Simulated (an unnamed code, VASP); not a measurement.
**SiGe7 (Si0.14Ge0.86, diamond-type random alloy) in two plane-wave programs**

Aim: how closely do two programs agree when they are given the same cell, functional and k mesh? The cell is invented: As first built, before any earlier steps moved the atoms or strained the cell (in the runner's words): 1x2x2 conventional cells of the Ge type (32 atoms: 4 Si, 28 Ge); Ge/Si share their sites, the best of 600 random draws by like-pair counts in two shells; start lattice by linear mixing of the end members' cells; atoms moved at random by 0.02 A. It may not be a known or stable phase. The structure shown is the start of the unnamed-code relaxation below; VASP solves that cell, so the two are compared at the walk's first step.

Method: plane waves, with VASP 6.6.1 beside it; r2SCAN, in the unnamed code.

### 1. Starting point

The cell holds 32 atoms: 4 Si and 28 Ge. Cell: a = 5.635 Å, b = 11.284 Å, c = 11.284 Å, α = 90.0°, β = 90.0°, γ = 90.0°. It derives from Ge (Ge type, space group 227), repeated 1×2×2. As first built, before any earlier steps moved the atoms or strained the cell (in the runner's words): 1x2x2 conventional cells of the Ge type (32 atoms: 4 Si, 28 Ge); Ge/Si share their sites, the best of 600 random draws by like-pair counts in two shells; start lattice by linear mixing of the end members' cells; atoms moved at random by 0.02 A.

### 2. The unnamed code: relaxation, r2SCAN

The unnamed code runs on its default PAW (the set named soft_2) files.

The two programs are compared at the cell with which this relaxation starts, whose forces are those of its first step.

Input file input.yaml:

```yaml
crystal:
  lattice:
    - [5.63507, -0.00039, 6.0e-05]
    - [-0.00077, 11.28392, 0.00066]
    - [0.00012, 0.00066, 11.28401]
  atoms:
    - { symbol: Si, position: [0.24974, 0.12518, 0.87443] }
    - { symbol: Si, position: [0.49712, 0.99787, 0.50304] }
    - { symbol: Si, position: [0.75022, 0.37307, 0.87502] }
    - { symbol: Si, position: [0.25404, 0.87722, 0.62407] }
    - { symbol: Ge, position: [0.99876, 0.99984, 0.25129] }
    - { symbol: Ge, position: [0.25026, 0.37364, 0.12382] }
    - { symbol: Ge, position: [0.00028, 0.24917, 0.99588] }
    - { symbol: Ge, position: [0.25408, 0.12187, 0.37814] }
    - { symbol: Ge, position: [0.49616, 0.00198, 0.99794] }
    - { symbol: Ge, position: [0.75078, 0.37415, 0.37542] }
    - { symbol: Ge, position: [0.49992, 0.24863, 0.25064] }
    - { symbol: Ge, position: [0.75073, 0.12513, 0.12396] }
    - { symbol: Ge, position: [0.00905, 8.0e-05, 0.74927] }
    - { symbol: Ge, position: [0.24939, 0.37366, 0.62711] }
    - { symbol: Ge, position: [0.99942, 0.248, 0.50109] }
    - { symbol: Ge, position: [0.50072, 0.24872, 0.75391] }
    - { symbol: Ge, position: [0.74608, 0.12197, 0.62528] }
    - { symbol: Ge, position: [0.00101, 0.49952, 0.25005] }
    - { symbol: Ge, position: [0.24948, 0.87525, 0.12502] }
    - { symbol: Ge, position: [0.99962, 0.74961, 0.99995] }
    - { symbol: Ge, position: [0.2496, 0.62546, 0.376] }
    - { symbol: Ge, position: [0.50493, 0.49742, 0.99795] }
    - { symbol: Ge, position: [0.74609, 0.87658, 0.37864] }
    - { symbol: Ge, position: [0.50072, 0.75023, 0.25068] }
    - { symbol: Ge, position: [0.75007, 0.62429, 0.125] }
    - { symbol: Ge, position: [0.99484, 0.49754, 0.7524] }
    - { symbol: Ge, position: [0.00435, 0.7528, 0.50299] }
    - { symbol: Ge, position: [0.2504, 0.62429, 0.87442] }
    - { symbol: Ge, position: [0.50019, 0.49958, 0.50101] }
    - { symbol: Ge, position: [0.75094, 0.87583, 0.87386] }
    - { symbol: Ge, position: [0.49632, 0.75231, 0.74771] }
    - { symbol: Ge, position: [0.75085, 0.62551, 0.62602] }
kpoints:
  mp_grid: { grid: [3, 2, 2], shift: [0.0, 0.5, 0.5] }
hamiltonian:
  xc: r2scan
scf:
  occupations: { method: fermi_dirac, width: 0.01 }
output:
  forces: true
  stress: true
relax:
  f_tol: 0.02
  max_steps: 45
  cell: { stress_tol: 0.1 }
```

The run is started by

```bash
> dft run input.yaml --threads 8 --pin off --max-ram 15360MiB --backend cpu --events-out ev --progress --plain --runs-dir out
```

Numbers of over 12 decimals in the logs are rounded to 6 here.

The program printed:

```text
The last accepted step is kept in <dir> (removed where the run ends without a failure and the disk answers)
Engine: dft, aarch64-unknown-linux-gnu
Pseudopotentials: kind: paw
Pseudopotential: Si, paw, valence charge 4, recommended cutoff 500 eV (meta_gga), Si.paw
Pseudopotential: Ge, paw, valence charge 14, recommended cutoff 500 eV (meta_gga), Ge.paw
Functional definition: r2SCAN
  parameter k0 = 0.174
  parameter k1 = 0.065
  parameter a1 = 4.9479
  exchange = r2scan_x(k0 = k0, k1 = k1, a1 = a1)
  correlation = r2scan_c
Crystal: 32 atoms, lattice volume = 717.501 Å³
Basis set: ecut = 500 eV, 18141 PW (Γ), exchange–correlation on 180×360×360 points (64 copies of the dense FFT grid, shifted against one another)
Bands: 245, of which v1, the nominal top of the filled ones, is band 204 counted from 1 (203 counted from 0)
Symmetry: 1 space group operations
Space group: P1 (ITA 1), of the structure as read, at distance tolerance 9.0e-5 Å
k-points: 6 of 12 (time reversal used)
Non-local potential: Si, projectors of the file, l = 0: 2, l = 1: 2, l = 2: 2
Non-local potential: Ge, projectors of the file, l = 0: 2, l = 1: 2, l = 2: 3, l = 3: 1
PAW form: soft (Blöchl's): semilocal exchange-correlation on the pseudo side does not see the compensation charge
PAW frozen core: Si, regenerated for the run's functional (the file was generated under x = pbe(κ = 0.804, μ = 0.219515), c = pbe(β = 0.066725))
PAW frozen core: Ge, regenerated for the run's functional (the file was generated under x = pbe(κ = 0.804, μ = 0.219515), c = pbe(β = 0.066725))
PAW one-centre angular grid: Si, 302 points (default); XC on 160 Gauss nodes
PAW one-centre angular grid: Ge, 590 points (default); XC on 160 Gauss nodes
Initial density: superposition of atomic densities (neutral atoms: chi_scale 0, normalization atom), corrected by the library's trained network
Initial wavefunctions: pseudopotential atomic-orbital guess
Functional: x = r2scan, c = r2scan; τ floored in thin density (d = 2e-4 eV/Å³)
SCF iter   1: F=—  HF=-123037.301455 eV  |F-HF|=—  |Δ(HF+E_count)|=         —  Δρ=6.36e-3  dr2=1.75e-1  dr2_τ=8.36e-2  ethr=1.77e-3  ⟨swp⟩=6.0  Hψ=5372  notcnv=0  defer=9
preconditioner: auto → Resta (q_TF=auto, 2.483 Å⁻¹)  ε∞=2.5  [insulator: Δε(μ)=0.888 eV  Ē_g=22.538 eV  σ=0.010 eV  W_gap=1.00  n_scr=168 (ndim 8)  ℏωp=28.0 eV  f_vac=0.052  D(μ)=0.00/eV (n_scr^D=0)  ε∞_Penn≈2.5]
SCF iter   2: F=—  HF=-123037.441066 eV  |F-HF|=—  |Δ(HF+E_count)|=   1.40e-1  Δρ=1.59e-3  dr2=1.78e-2  dr2_τ=4.70e-4  ethr=4.29e-5  ⟨swp⟩=3.0  Hψ=3008  notcnv=0  defer=200
SCF iter   3: F=—  HF=-123037.438720 eV  |F-HF|=—  |Δ(HF+E_count)|=   2.35e-3  Δρ=1.17e-3  dr2=4.15e-3  dr2_τ=3.95e-5  ethr=4.37e-6  ⟨swp⟩=3.0  Hψ=2546  notcnv=0  defer=146
automatic band count: iteration 3 solves 236 bands in place of 245: the levels show a gap, and the empty bands left out lie too high to hold charge; the band table lists the bands solved (type scf.n_extra_bands for more)
SCF iter   4: F=—  HF=-123037.439323 eV  |F-HF|=—  |Δ(HF+E_count)|=   6.04e-4  Δρ=3.79e-4  dr2=2.40e-3  dr2_τ=1.10e-5  ethr=1.02e-6  ⟨swp⟩=2.2  Hψ=2158  notcnv=0  defer=146
SCF iter   5: F=—  HF=-123037.438950 eV  |F-HF|=—  |Δ(HF+E_count)|=   3.73e-4  Δρ=4.81e-5  dr2=1.38e-5  dr2_τ=2.67e-7  ethr=5.88e-7  ⟨swp⟩=2.0  Hψ=1533  notcnv=0  defer=146
SCF iter   6: F=—  HF=-123037.439310 eV  |F-HF|=—  |Δ(HF+E_count)|=   3.60e-4  Δρ=1.69e-5  dr2=1.97e-6  dr2_τ=2.88e-8  ethr=3.38e-9  ⟨swp⟩=2.0  Hψ=2640  notcnv=0  defer=146
SCF iter   7: F=—  HF=-123037.439310 eV  |F-HF|=—  |Δ(HF+E_count)|=   4.08e-7  Δρ=5.83e-6  dr2=4.06e-7  dr2_τ=3.53e-9  ethr=4.84e-10  ⟨swp⟩=2.0  Hψ=2494  notcnv=0  defer=146
SCF iter   8: F=-123037.439310 eV  HF=-123037.439310 eV  |F-HF|=2.10e-8  |Δ(HF+E_count)|=   3.78e-9  Δρ=1.95e-6  dr2=4.64e-8  dr2_τ=5.27e-10  ethr=2.45e-11  ⟨swp⟩=4.0  Hψ=4218  notcnv=0
SCF 1 converged in 8 iterations: F = -123037.439310 eV  dr2 = 4.64e-8
  greatest PAW one-centre occupation: 0.998 electrons in one spin orbital (limit 2), on the Ge atom at site 4 (counted from 0), in its partial waves of l = 2
relax step   1: F+E_penalty+E_count = -123037.43931010 eV  Δ(F+E_penalty+E_count) = +0.000e0 eV  max|allowed force component| = 1.711e-2 eV/Å  Δτ_max = 0.0000 Å  P = +0.073 GPa  Ω = 717.501 Å³  (8 SCF iters, dr2 threshold 1.00e-7 eV, accepted)
Initial density: handed on by an earlier stage of this run
Initial wavefunctions: pseudopotential atomic-orbital guess (no wavefunctions were taken with the density)
iter 1 solved again at ethr=1.79e-7 eV; its pass at ethr=3.10e-3 eV (dr2=7.28e-4 eV) is discarded
SCF iter   1: F=—  HF=-123037.438942 eV  |F-HF|=—  |Δ(HF+E_count)|=         —  Δρ=1.90e-6  dr2=4.60e-8  dr2_τ=6.84e-10  ethr=1.79e-7  ⟨swp⟩=5.2  Hψ=9388  notcnv=0
eigensolver tolerance schedule: the retry pair's looser diagonalisation over-reported the residual by 15843.52 of it (diagonalisation noise at 10.41 of the residual, at the tolerance the schedule requests for it); recorded, not acted on — ethr = c·dr2/N_el stays at c = 1.0e-1
preconditioner: auto → Resta (q_TF=auto, 2.483 Å⁻¹)  ε∞=2.6  [insulator: Δε(μ)=0.913 eV  Ē_g=22.383 eV  σ=0.010 eV  W_gap=1.00  n_scr=168 (ndim 8)  ℏωp=28.0 eV  f_vac=0.049  D(μ)=0.00/eV (n_scr^D=0)  ε∞_Penn≈2.6]
[...]
relax step   2: F+E_penalty+E_count = -123037.43931013 eV  Δ(F+E_penalty+E_count) = -3.073e-8 eV  max|allowed force component| = 1.712e-2 eV/Å  Δτ_max = 0.0000 Å  P = +0.073 GPa  Ω = 717.501 Å³  stress off target by 8.94e-2 GPa  SCF on the basis re-selected at this cell (its energy is not comparable with the rows above)  (4 SCF iters)
basis re-selected at this cell: Δ(F+E_penalty+E_count) = -3.073e-8 eV, ΔP = -0.000 GPa vs the last step (what re-selecting the basis moved, of the pressure what is left beyond the Pulay correction that the steps carried, after the strain that the cell walked since its last selection, with what the two solves' SCF thresholds leave and, on support functions, any second-order correction that the steps lacked; it is no m [...]
SCF converged after 4 iterations
Free energy (F): -123037.439310 eV
Harris-Foulkes:  -123037.439310 eV  (|F-HF|=1.16e-10)
Internal energy: -123037.439310 eV  (E = F + TS)
E sigma→0 (E₀):  -123037.439310 eV
Fermi energy:    8.425162 eV
--- Per-component energies (eV) ---
  E_band       = -4502.015960
  E_kinetic    = 3270.105401
  E_local      = -72387.159065  (includes V_loc(G=0)·N_el)
  E_nonlocal   = 11861.434683
  E_hartree    = 31935.928216
  E_xc         = -2141.216718
  E_vxc        = -2100.838362  (∫ρ·V_xc dr)
  E_paw        = -59035.356171  (= ΣΔE_a)
  E_vpaw       = -9131.948305  (= ΣTr[D̂ρ^β])
  E_aug_tail   = 0.000477  (compensation charges beyond the density's cutoff)
  E_vtau       = 114.532458  (kinetic-family band-sum trace: ∫τ·v_τ [+ j·A + Jᵃ·Aᵃ] dr)
  E_ewald      = -36510.468959
  E_core_change = -30.707173  (= ΣΔE_core)
  E_smearing   = -0.000000  (= −TS)
  E_closure    = 0.000000  (closes the sum)
  Σ components = -123037.439310   (vs F -123037.439310, Δ=0.00e0)
--- Forces (eV/Å), atoms counted from 1 ---
  atom   1  Si     0.00278440    -0.00223076     0.00061084
  atom   2  Si     0.01012715     0.01199256    -0.01150207
  atom   3  Si    -0.00026365     0.00445699     0.00107180
  atom   4  Si    -0.01004188    -0.01558656     0.01005656
  atom   5  Ge     0.00244047     0.00009127    -0.00297529
  atom   6  Ge     0.00146779     0.00236824     0.00571631
  atom   7  Ge    -0.00136077     0.00235930     0.01652598
  atom   8  Ge    -0.01128634     0.00954711    -0.01218588
  atom   9  Ge     0.00746689    -0.00539265     0.00998690
  atom  10  Ge    -0.00054566     0.00029182    -0.00119530
  atom  11  Ge     0.00466096     0.00167002    -0.00229462
  atom  12  Ge    -0.00354354    -0.00152775     0.00449994
  atom  13  Ge    -0.01712214     0.00100564     0.00264440
  atom  14  Ge    -0.00191501     0.00089518    -0.00432081
  atom  15  Ge     0.00102811     0.00535176     0.00101725
  atom  16  Ge    -0.00188505     0.00095089    -0.01246451
  atom  17  Ge     0.01176008     0.01051632     0.00101467
  atom  18  Ge    -0.00420513     0.00192628    -0.00022260
  atom  19  Ge    -0.00229775    -0.00416817     0.00223567
  atom  20  Ge     0.00093039     0.00023737     0.00228145
  atom  21  Ge     0.00291242    -0.00174261    -0.00360368
  atom  22  Ge    -0.00848273     0.00667870     0.00988662
  atom  23  Ge     0.00885587    -0.00877235    -0.01244647
  atom  24  Ge    -0.00207906    -0.00396354    -0.00041889
  atom  25  Ge     0.00476413     0.00107705     0.00153849
  atom  26  Ge     0.00964127     0.00759992    -0.00874599
  atom  27  Ge    -0.00891762    -0.01120183    -0.00892491
  atom  28  Ge    -0.00430170     0.00115352     0.00261606
  atom  29  Ge     0.00063423     0.00296384    -0.00024524
  atom  30  Ge    -0.00101286    -0.00545615     0.00368635
  atom  31  Ge     0.01225061    -0.01099854     0.00781438
  atom  32  Ge    -0.00246236    -0.00209202    -0.00165616
  max |Σ_I F_I| component: 1.53e-6 eV/Å
--- Stress (GPa, compression-positive) ---
        0.088946       0.003276       0.000894
        0.003276       0.065166      -0.002231
        0.000894      -0.002231       0.064570
  P = ⅓ Tr σ = 0.0729 GPa (0.729 kbar)
--- Relaxed structure (1 steps of the walk, 1 accepted, 1 SCFs on fresh bases) ---
  F+E_penalty+E_count = -123037.43931013 eV   max|allowed force component| = 1.712e-2 eV/Å   (the final SCF, on the basis selected at the relaxed cell)
  cell:  # Å, volume = 717.5014 Å³
    - [5.63507, -0.00039, 6.0e-5]
    - [-0.00077, 11.28392, 0.00066]
    - [0.00012, 0.00066, 11.28401]
  atoms:
    - { symbol: Si, position: [0.249740, 0.125180, 0.874430] }
    - { symbol: Si, position: [0.497120, 0.997870, 0.503040] }
    - { symbol: Si, position: [0.750220, 0.373070, 0.875020] }
    - { symbol: Si, position: [0.25404, 0.877220, 0.624070] }
    - { symbol: Ge, position: [0.998760, 0.999840, 0.251290] }
    - { symbol: Ge, position: [0.250260, 0.373640, 0.123820] }
    - { symbol: Ge, position: [0.00028, 0.249170, 0.995880] }
    - { symbol: Ge, position: [0.254080, 0.121870, 0.378140] }
    - { symbol: Ge, position: [0.496160, 0.00198, 0.997940] }
    - { symbol: Ge, position: [0.750780, 0.374150, 0.375420] }
    - { symbol: Ge, position: [0.499920, 0.248630, 0.250640] }
    - { symbol: Ge, position: [0.750730, 0.125130, 0.123960] }
    - { symbol: Ge, position: [0.00905, 7.999999999999997e-5, 0.749270] }
    - { symbol: Ge, position: [0.249390, 0.37366, 0.627110] }
    - { symbol: Ge, position: [0.999420, 0.248000, 0.501090] }
    - { symbol: Ge, position: [0.500720, 0.248720, 0.753910] }
    - { symbol: Ge, position: [0.746080, 0.121970, 0.625280] }
    - { symbol: Ge, position: [0.00101, 0.499520, 0.250050] }
    - { symbol: Ge, position: [0.249480, 0.87525, 0.125020] }
    - { symbol: Ge, position: [0.999620, 0.749610, 0.999950] }
    - { symbol: Ge, position: [0.249600, 0.625460, 0.376000] }
    - { symbol: Ge, position: [0.504930, 0.497420, 0.997950] }
    - { symbol: Ge, position: [0.746090, 0.876580, 0.378640] }
    - { symbol: Ge, position: [0.50072, 0.750230, 0.250680] }
    - { symbol: Ge, position: [0.750070, 0.624290, 0.125000] }
    - { symbol: Ge, position: [0.994840, 0.49754, 0.752400] }
    - { symbol: Ge, position: [0.00435, 0.752800, 0.502990] }
    - { symbol: Ge, position: [0.250400, 0.624290, 0.874420] }
    - { symbol: Ge, position: [0.500190, 0.499580, 0.501010] }
    - { symbol: Ge, position: [0.750940, 0.875830, 0.873860] }
    - { symbol: Ge, position: [0.496320, 0.752310, 0.747710] }
    - { symbol: Ge, position: [0.75085, 0.625510, 0.626020] }
```

Elapsed: 63 s, on 8 threads of Arm Neoverse V2, shared host; peak memory 6.6 GiB.

(Part 1 of 2 ends here.)

[Lines on the potential files, build, host, timing and source positions are cut from VASP's logs without a mark.]

[Logs are printed without paths, hosts, clocks, repeated set-up lines and the standing remarks that a program may print on its own settings, such as how far it seeks lower states.]

[Hosts, paths, dates, database ids (printed as entryN), source tags and the programs' standing remarks are cut or masked in the printed files.]

[VASP runs that did not converge can be left out without a line of their own.]
